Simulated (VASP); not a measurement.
# Rb8HBr8Cl in VASP: single point with PBE+D3(BJ)

Aim: the single point of Rb8HBr8Cl with PBE+D3(BJ).

Everything below comes from runs of VASP 6.6.1. Logs are shortened: lines on timing, memory, paths and dates and some standing lists are left out, and cuts for length are marked.

## Step 1: The cell of the first run

The cell holds a slab with vacuum, 18 atoms: a = 8.252 Å, b = 8.252 Å, c = 18.189 Å, α = 90.00°, β = 90.00°, γ = 90.00°.

## Step 2: Single point, PBE+D3(BJ)

The input, INCAR:

```
ALGO = Fast ; EDIFF = 1E-6
ENCUT = 520 ; GGA = PE
ISIF = 2 ; ISMEAR = 0
IVDW = 12 ; LASPH = True
LCHARG = False ; LREAL = Auto
LWAVE = False ; NBANDS = 83
NELM = 100 ; PREC = Accurate
SIGMA = 0.02
```

The input, KPOINTS:

```
k-points
0
Gamma
  2 2 1
```

The input, POSCAR:

```
Rb8HBr8Cl
1.0
    8.2521550000      0.0000000000      0.0000000000
    0.0000000000      8.2521550000      0.0000000000
    0.0000000000      0.0000000000     18.1891160000
Rb Br Cl H
8 8 1 1
Direct
    0.0000000000      0.0000000000      0.0549779000
    0.0980658865      0.1356741973      0.3556329680
    0.0000000000      0.5000000000      0.0549779000
    0.0131063554      0.5940792594      0.2725150636
    0.5000000000      0.0000000000      0.0549779000
    0.5775630033      0.0176262927      0.2698337426
    0.5000000000      0.5000000000      0.0549779000
    0.6062616322      0.5830449358      0.4629105670
    0.2510848743      0.2510109283     -0.0477749359
    0.2417687339      0.2461706872      0.1796431460
    0.2511533643      0.7513469347      0.1311973417
    0.3174757786      0.7871554403      0.3713047464
    0.7498595769      0.2494319681      0.1265277617
    0.7508422156      0.3341552721      0.3465733281
    0.7508304921      0.7512987505      0.1338768595
    0.8361552853      0.8503150804      0.3891002207
    0.2000159020      0.4638360403      0.4679197571
    0.2364622923      0.6053274983      0.4276889910
```

Potentials or basis: VASP PAW PBE potentials, release 64 (Rb_sv, Br, Cl, H).

Launch:

```sh
> cat potpaw_PBE.64/Rb_sv/POTCAR potpaw_PBE.64/Br/POTCAR potpaw_PBE.64/Cl/POTCAR potpaw_PBE.64/H/POTCAR > POTCAR
> mpirun -np 1 vasp_std > vasp.out
```

OUTCAR:

```text
EDIFF = 1E-6
   ENCUT = 520
   GGA = PE
   ISIF = 2
   ISMEAR = 0
   IVDW = 12
   LASPH = True
   LREAL = Auto
   NELM = 100
   PREC = Accurate
 IVDW          = 12

 ion  position               nearest neighbor table
   1  0.000  0.000  0.055-  13 3.19  11 3.23  15 3.24   9 3.48  10 3.64   5 4.13   3 4.13   3 4.13
                             5 4.13   4 5.19   6 5.24   2 5.64
   2  0.098  0.136  0.356-  16 3.25  14 3.30  12 3.41  17 3.49  10 3.53   4 4.13   6 4.36   6 4.67
                             4 4.77   1 5.64
   3  0.000  0.500  0.055-  13 3.20  11 3.24  15 3.25   9 3.47  10 3.68   4 4.03   7 4.13   1 4.13
                             1 4.13   7 4.13
   4  0.013  0.594  0.273-  14 3.33  16 3.33  12 3.48  11 3.49  15 3.57  10 3.83  17 4.02   3 4.03
                             2 4.13   2 4.77   8 4.82   6 5.01   1 5.19   7 5.69
   5  0.500  0.000  0.055-  13 3.19  11 3.22  15 3.25   9 3.46  10 3.72   6 3.96   7 4.13   1 4.13
                             7 4.13   1 4.13
   6  0.578  0.018  0.270-  14 3.29  16 3.34  12 3.41  13 3.53  15 3.60  10 3.73   5 3.96  11 4.29
                             2 4.36   2 4.67   4 5.01   8 5.02   1 5.24   7 5.61
   7  0.500  0.500  0.055-  13 3.20  11 3.23  15 3.26   9 3.45  10 3.75   5 4.13   3 4.13   5 4.13
                             3 4.13   6 5.61   4 5.69
   8  0.606  0.583  0.463-  18 3.12  14 3.18  16 3.20  12 3.36  17 3.49   4 4.82   6 5.02
   9  0.251  0.251  0.952-   7 3.45   5 3.46   3 3.47   1 3.48
  10  0.242  0.246  0.180-   2 3.53   1 3.64   3 3.68   5 3.72   6 3.73   7 3.75   4 3.83
  11  0.251  0.751  0.131-   5 3.22   1 3.23   7 3.23   3 3.24   4 3.49   6 4.29
  12  0.317  0.787  0.371-   8 3.36   6 3.41   2 3.41   4 3.48
  13  0.750  0.249  0.127-   5 3.19   1 3.19   7 3.20   3 3.20   6 3.53
  14  0.751  0.334  0.347-   8 3.18   6 3.29   2 3.30   4 3.33
  15  0.751  0.751  0.134-   1 3.24   5 3.25   3 3.25   7 3.26   4 3.57   6 3.60
  16  0.836  0.850  0.389-   8 3.20   2 3.25   4 3.33   6 3.34
  17  0.200  0.464  0.468-  18 1.41   2 3.49   8 3.49   4 4.02
  18  0.236  0.605  0.428-  17 1.41   8 3.12

  LATTYP: Found a simple tetragonal cell.
 ALAT       =     8.2521550000
 C/A-ratio  =     2.2041655786

  Lattice vectors:

 A1 = (   8.2521550000,   0.0000000000,   0.0000000000)
 A2 = (   0.0000000000,   8.2521550000,   0.0000000000)
 A3 = (   0.0000000000,   0.0000000000,  18.1891160000)

Analysis of symmetry for initial positions (statically):
=====================================================================
 Subroutine PRICEL returns:
 Original cell was already a primitive cell.

 Routine SETGRP: Setting up the symmetry group for a
 simple tetragonal supercell.

 Subroutine GETGRP returns: Found  1 space group operations
 (whereof  1 operations were pure point group operations)
 out of a pool of 16 trial point group operations.

The static configuration has the point symmetry C_1 .

Analysis of symmetry for dynamics (positions and initial velocities):
=====================================================================
 Subroutine PRICEL returns:
 Original cell was already a primitive cell.

 Routine SETGRP: Setting up the symmetry group for a
 simple tetragonal supercell.

 Subroutine GETGRP returns: Found  1 space group operations
 (whereof  1 operations were pure point group operations)
 out of a pool of 16 trial point group operations.

The dynamic configuration has the point symmetry C_1 .

 Subroutine INISYM returns: Found  1 space group operations
 (whereof  1 operations are pure point group operations),
 and found     1 'primitive' translations

----------------------------------------------------------------------------------------

                                     Primitive cell

  volume of cell :    1238.6436

  direct lattice vectors                    reciprocal lattice vectors
     8.252155000  0.000000000  0.000000000     0.121180467  0.000000000  0.000000000
     0.000000000  8.252155000  0.000000000     0.000000000  0.121180467  0.000000000
     0.000000000  0.000000000 18.189116000     0.000000000  0.000000000  0.054977933

  length of vectors
     8.252155000  8.252155000 18.189116000     0.121180467  0.121180467  0.054977933

  position of ions in fractional coordinates (direct lattice)
     0.000000000  0.000000000  0.054977900
     0.098065887  0.135674197  0.355632968
     0.000000000  0.500000000  0.054977900
     0.013106355  0.594079259  0.272515064
     0.500000000  0.000000000  0.054977900
     0.577563003  0.017626293  0.269833743
[... 10 lines left out ...]
     0.200015902  0.463836040  0.467919757
     0.236462292  0.605327498  0.427688991

  ion indices of the primitive-cell ions
   primitive index   ion index
                 1           1
                 2           2
                 3           3
                 4           4
                 5           5
                 6           6
[... 10 lines left out ...]
                17          17
                18          18

----------------------------------------------------------------------------------------

 KPOINTS: k-points

Automatic generation of k-mesh.
 Grid dimensions read from file:
 generate k-points for:    2    2    1

 Generating k-lattice:

  Cartesian coordinates                     Fractional coordinates (reciprocal lattice)
     0.060590234  0.000000000  0.000000000     0.500000000  0.000000000  0.000000000
     0.000000000  0.060590234  0.000000000     0.000000000  0.500000000  0.000000000
     0.000000000  0.000000000  0.054977933     0.000000000  0.000000000  1.000000000

  Length of vectors
     0.060590234  0.060590234  0.054977933

  Shift w.r.t. Gamma in fractional coordinates (k-lattice)
     0.000000000  0.000000000  0.000000000

 Subroutine IBZKPT returns following result:
 ===========================================

 Found      4 irreducible k-points:

 Following reciprocal coordinates:
            Coordinates               Weight
  0.000000  0.000000  0.000000      1.000000
  0.500000  0.000000  0.000000      1.000000
  0.000000  0.500000  0.000000      1.000000
  0.500000  0.500000  0.000000      1.000000
   k-points           NKPTS =      4   k-points in BZ     NKDIM =      4   number of bands    NBANDS=     83
   number of dos      NEDOS =    301   number of ions     NIONS =     18
   total plane-waves  NPLWV = 573440
   dimension x,y,z NGX =    64 NGY =   64 NGZ =  140
   dimension x,y,z NGXF=   128 NGYF=  128 NGZF=  280
   ions per type =               8   8   1   1
   NGX,Y,Z   is equivalent  to a cutoff of  12.89, 12.89, 12.80 a.u.
   NGXF,Y,Z  is equivalent  to a cutoff of  25.79, 25.79, 25.59 a.u.
 SYSTEM =  unknown system
   PREC   = accura    normal or accurate (medium, high low for compatibility)
   ISTART =      0    job   : 0-new  1-cont  2-samecut
   ICHARG =      2    charge: 1-file 2-atom 10-const
   ISPIN  =      1    spin polarized calculation?
   LNONCOLLINEAR =      F non collinear calculations
   LSORBIT =      F    spin-orbit coupling
   LASPH  =      T    aspherical Exc in radial PAW
   ENCUT  =  520.0 eV  38.22 Ry    6.18 a.u.  15.34 15.34 33.82*2*pi/ulx,y,z
   NELM   =    100;   NELMIN=  2; NELMDL= -5     # of ELM steps
   EDIFF  = 0.1E-05   stopping-criterion for ELM
   LREAL  =      T    real-space projection
   EDIFFG = 0.1E-04   stopping-criterion for IOM
   NSW    =      0    number of steps for IOM
[... 5 lines left out ...]
   TEBEG  =    0.0;   TEEND  =   0.0 temperature during run
   PSTRESS=    0.0 pullay stress
   NELECT =     136.0000    total number of electrons
   NUPDOWN=      -1.0000    fix difference up-down
   EMIN   =  10.00;   EMAX   =-10.00  energy-range for DOS
   EFERMI =   0.00;   METHOD = LEGACY
   ISMEAR =     0;   SIGMA  =   0.02  broadening in eV -4-tet -1-fermi 0-gaus
   EFERMI_NEDOS =   21; number of points for ismear=-14 and -15
   IALGO  =     68    algorithm
   IMIX   =      4    mixing-type and parameters
     AMIX     =   0.40;   BMIX     =  1.00
     AMIX_MAG =   1.60;   BMIX_MAG =  1.00
  volume/ion in A,a.u.               =      68.81       464.38
  Fermi-wavevector in a.u.,A,eV,Ry     =   0.783921  1.481396  8.361219  0.614532
  Thomas-Fermi vector in A             =   1.887948
   LORBIT       =      0    0 simple, 1 ext, 2 COOP (PROOUT), +10 PAW based schemes
   GGA     = PE    functional components
   LHFCALC =     F    Hartree Fock is set to
   AEXX    =    0.0000 exact exchange contribution
   IVDW    =    12    specifies the selected vdW correction
   LEPSILON=     F    determine dielectric tensor
   LRPA    =     F    only Hartree local field effects (RPA)
 non-spin polarized calculation
 RMM-DIIS sequential band-by-band and
 Gauss-broadening in eV      SIGMA  =   0.02
  energy-cutoff  :      520.00
  volume of cell :     1238.64
 maximum number of plane-waves:     33415
 NGX is ok and might be reduce to    64
   NGX = 31   NGY = 31   NGZ = 67

 number of electron     136.0000006 magnetization

 Free energy of the ion-electron system (eV)
  ---------------------------------------------------
  ext. energy  EPLUGINS =         0.00000000
  ---------------------------------------------------
  free energy    TOTEN  =       -52.04570953 eV

  energy without entropy =      -52.04570953  energy(sigma->0) =      -52.04570953

 E-fermi :  -2.4310     XC(G=0):  -4.4899

 val. band max:       -2.6040963496   @ k =   0.0000   0.0000   0.0000
 cond. band min:       0.2497472548   @ k =   0.0000   0.0000   0.0000
 fundamental gap:      2.8538436044
 Fermi energy:        -2.4310144168

 k-point     1 :       0.0000    0.0000    0.0000
  band No.  band energies     occupation
      1     -28.6386      2.00000
      2     -28.6339      2.00000
      3     -28.5224      2.00000
      4     -28.4822      2.00000
      5     -28.1539      2.00000
      6     -27.9571      2.00000
[... 72 lines left out ...]
     79       3.0256      0.00000
     80       3.2099      0.00000

 k-point     2 :       0.5000    0.0000    0.0000
  band No.  band energies     occupation
      1     -28.6362      2.00000
      2     -28.6347      2.00000
      3     -28.5233      2.00000
      4     -28.4829      2.00000
      5     -28.1539      2.00000
      6     -27.9570      2.00000
[... 72 lines left out ...]
     79       3.0668      0.00000
     80       3.2058      0.00000

 k-point     3 :       0.0000    0.5000    0.0000
  band No.  band energies     occupation
      1     -28.6364      2.00000
      2     -28.6345      2.00000
      3     -28.5233      2.00000
      4     -28.4829      2.00000
      5     -28.1539      2.00000
      6     -27.9570      2.00000
[... 72 lines left out ...]
     79       2.9920      0.00000
     80       3.1967      0.00000

 k-point     4 :       0.5000    0.5000    0.0000
  band No.  band energies     occupation
      1     -28.6355      2.00000
      2     -28.6338      2.00000
      3     -28.5243      2.00000
      4     -28.4836      2.00000
      5     -28.1539      2.00000
      6     -27.9569      2.00000
[... 72 lines left out ...]
     79       3.1798      0.00000
     80       3.3006      0.00000
 [bands above 80 left out]

------------------------ aborting loop because EDIFF is reached ----------------------------------------

 Edisp (eV)   -2.47169

 E8    (eV) :    -1.2184

  FORCE on cell =-STRESS in cart. coord.  units (eV):
  Direction    XX          YY          ZZ          XY          YZ          ZX
  --------------------------------------------------------------------------------------
  -------------------------------------------------------------------------------------
  Total       4.78566     4.87559    -0.06489    -0.02989     0.03278     0.02186
  in kB       6.19022     6.30654    -0.08394    -0.03867     0.04240     0.02827
  external pressure =        4.14 kB  Pullay stress =        0.00 kB

 VOLUME and BASIS-vectors are now :
 -----------------------------------------------------------------------------
  energy-cutoff  :      520.00
  volume of cell :     1238.64
      direct lattice vectors                 reciprocal lattice vectors
     8.252155000  0.000000000  0.000000000     0.121180467  0.000000000  0.000000000
     0.000000000  8.252155000  0.000000000     0.000000000  0.121180467  0.000000000
     0.000000000  0.000000000 18.189116000     0.000000000  0.000000000  0.054977933

 POSITION                                       TOTAL-FORCE (eV/Angst)
 -----------------------------------------------------------------------------------
      0.00000      0.00000      1.00000         0.364127      0.312444      0.053571
      0.80925      1.11960      6.46865         0.004316      0.005472     -0.000535
      0.00000      4.12608      1.00000         0.342491     -0.327285     -0.075302
      0.10816      4.90243      4.95681         0.000323      0.000810     -0.001055
      4.12608      0.00000      1.00000        -0.378813      0.295990     -0.130950
      4.76614      0.14545      4.90804        -0.003808     -0.003117     -0.003999
[... 10 lines left out ...]
      1.65056      3.82765      8.51105         0.003204      0.041835     -0.023964
      1.95132      4.99526      7.77928        -0.006086     -0.059669      0.027770
 -----------------------------------------------------------------------------------
    total drift:                               -0.000891     -0.000627     -0.002591

  FREE ENERGIE OF THE ION-ELECTRON SYSTEM (eV)
  ---------------------------------------------------
  free  energy   TOTEN  =       -54.5174042296 eV

  energy  without entropy=      -54.5174042296  energy(sigma->0) =      -54.51740423
```

Wall time 13 min (1 thread of Intel Xeon 6975P-C (Granite Rapids), shared host); peak memory 1.2 GiB.

Results:

```
Free energy                : -54.5174 eV
Largest force              : 0.498 eV/Å
Band gap on the k mesh     : 2.85 eV
Dispersion energy per atom : -0.137 eV
```

Forces in eV/Å, atoms in the order of the input:
```
Rb   0.364  0.312  0.054
Rb   0.004  0.005 -0.001
Rb   0.342 -0.327 -0.075
Rb   0.000  0.001 -0.001
Rb  -0.379  0.296 -0.131
Rb  -0.004 -0.003 -0.004
Rb  -0.328 -0.281  0.151
Rb  -0.001 -0.001  0.002
Br   0.000 -0.001 -0.004
Br   0.000 -0.001 -0.011
Br   0.000 -0.001  0.005
Br  -0.003  0.015 -0.002
Br   0.002  0.005  0.000
Br  -0.001  0.004  0.001
Br   0.003  0.000  0.006
Br   0.001 -0.006  0.007
Cl   0.003  0.042 -0.024
H   -0.006 -0.060  0.028
```

Levels at points of the mesh, in eV from the valence-band top:
```tsv
k point	band 66	band 67	band 68	band 69	band 70	band 71
(0.00, 0.00, 0.00)	-0.33	-0.19	0.00	2.85	3.95	4.41
(0.50, 0.00, 0.00)	-0.39	-0.33	-0.01	3.35	3.71	4.49
(0.00, 0.50, 0.00)	-0.40	-0.27	-0.10	3.34	3.75	4.47
(0.50, 0.50, 0.00)	-0.43	-0.35	-0.18	3.54	4.03	4.09
```

Caveat: there is no dipole correction, which matters where the two faces differ.
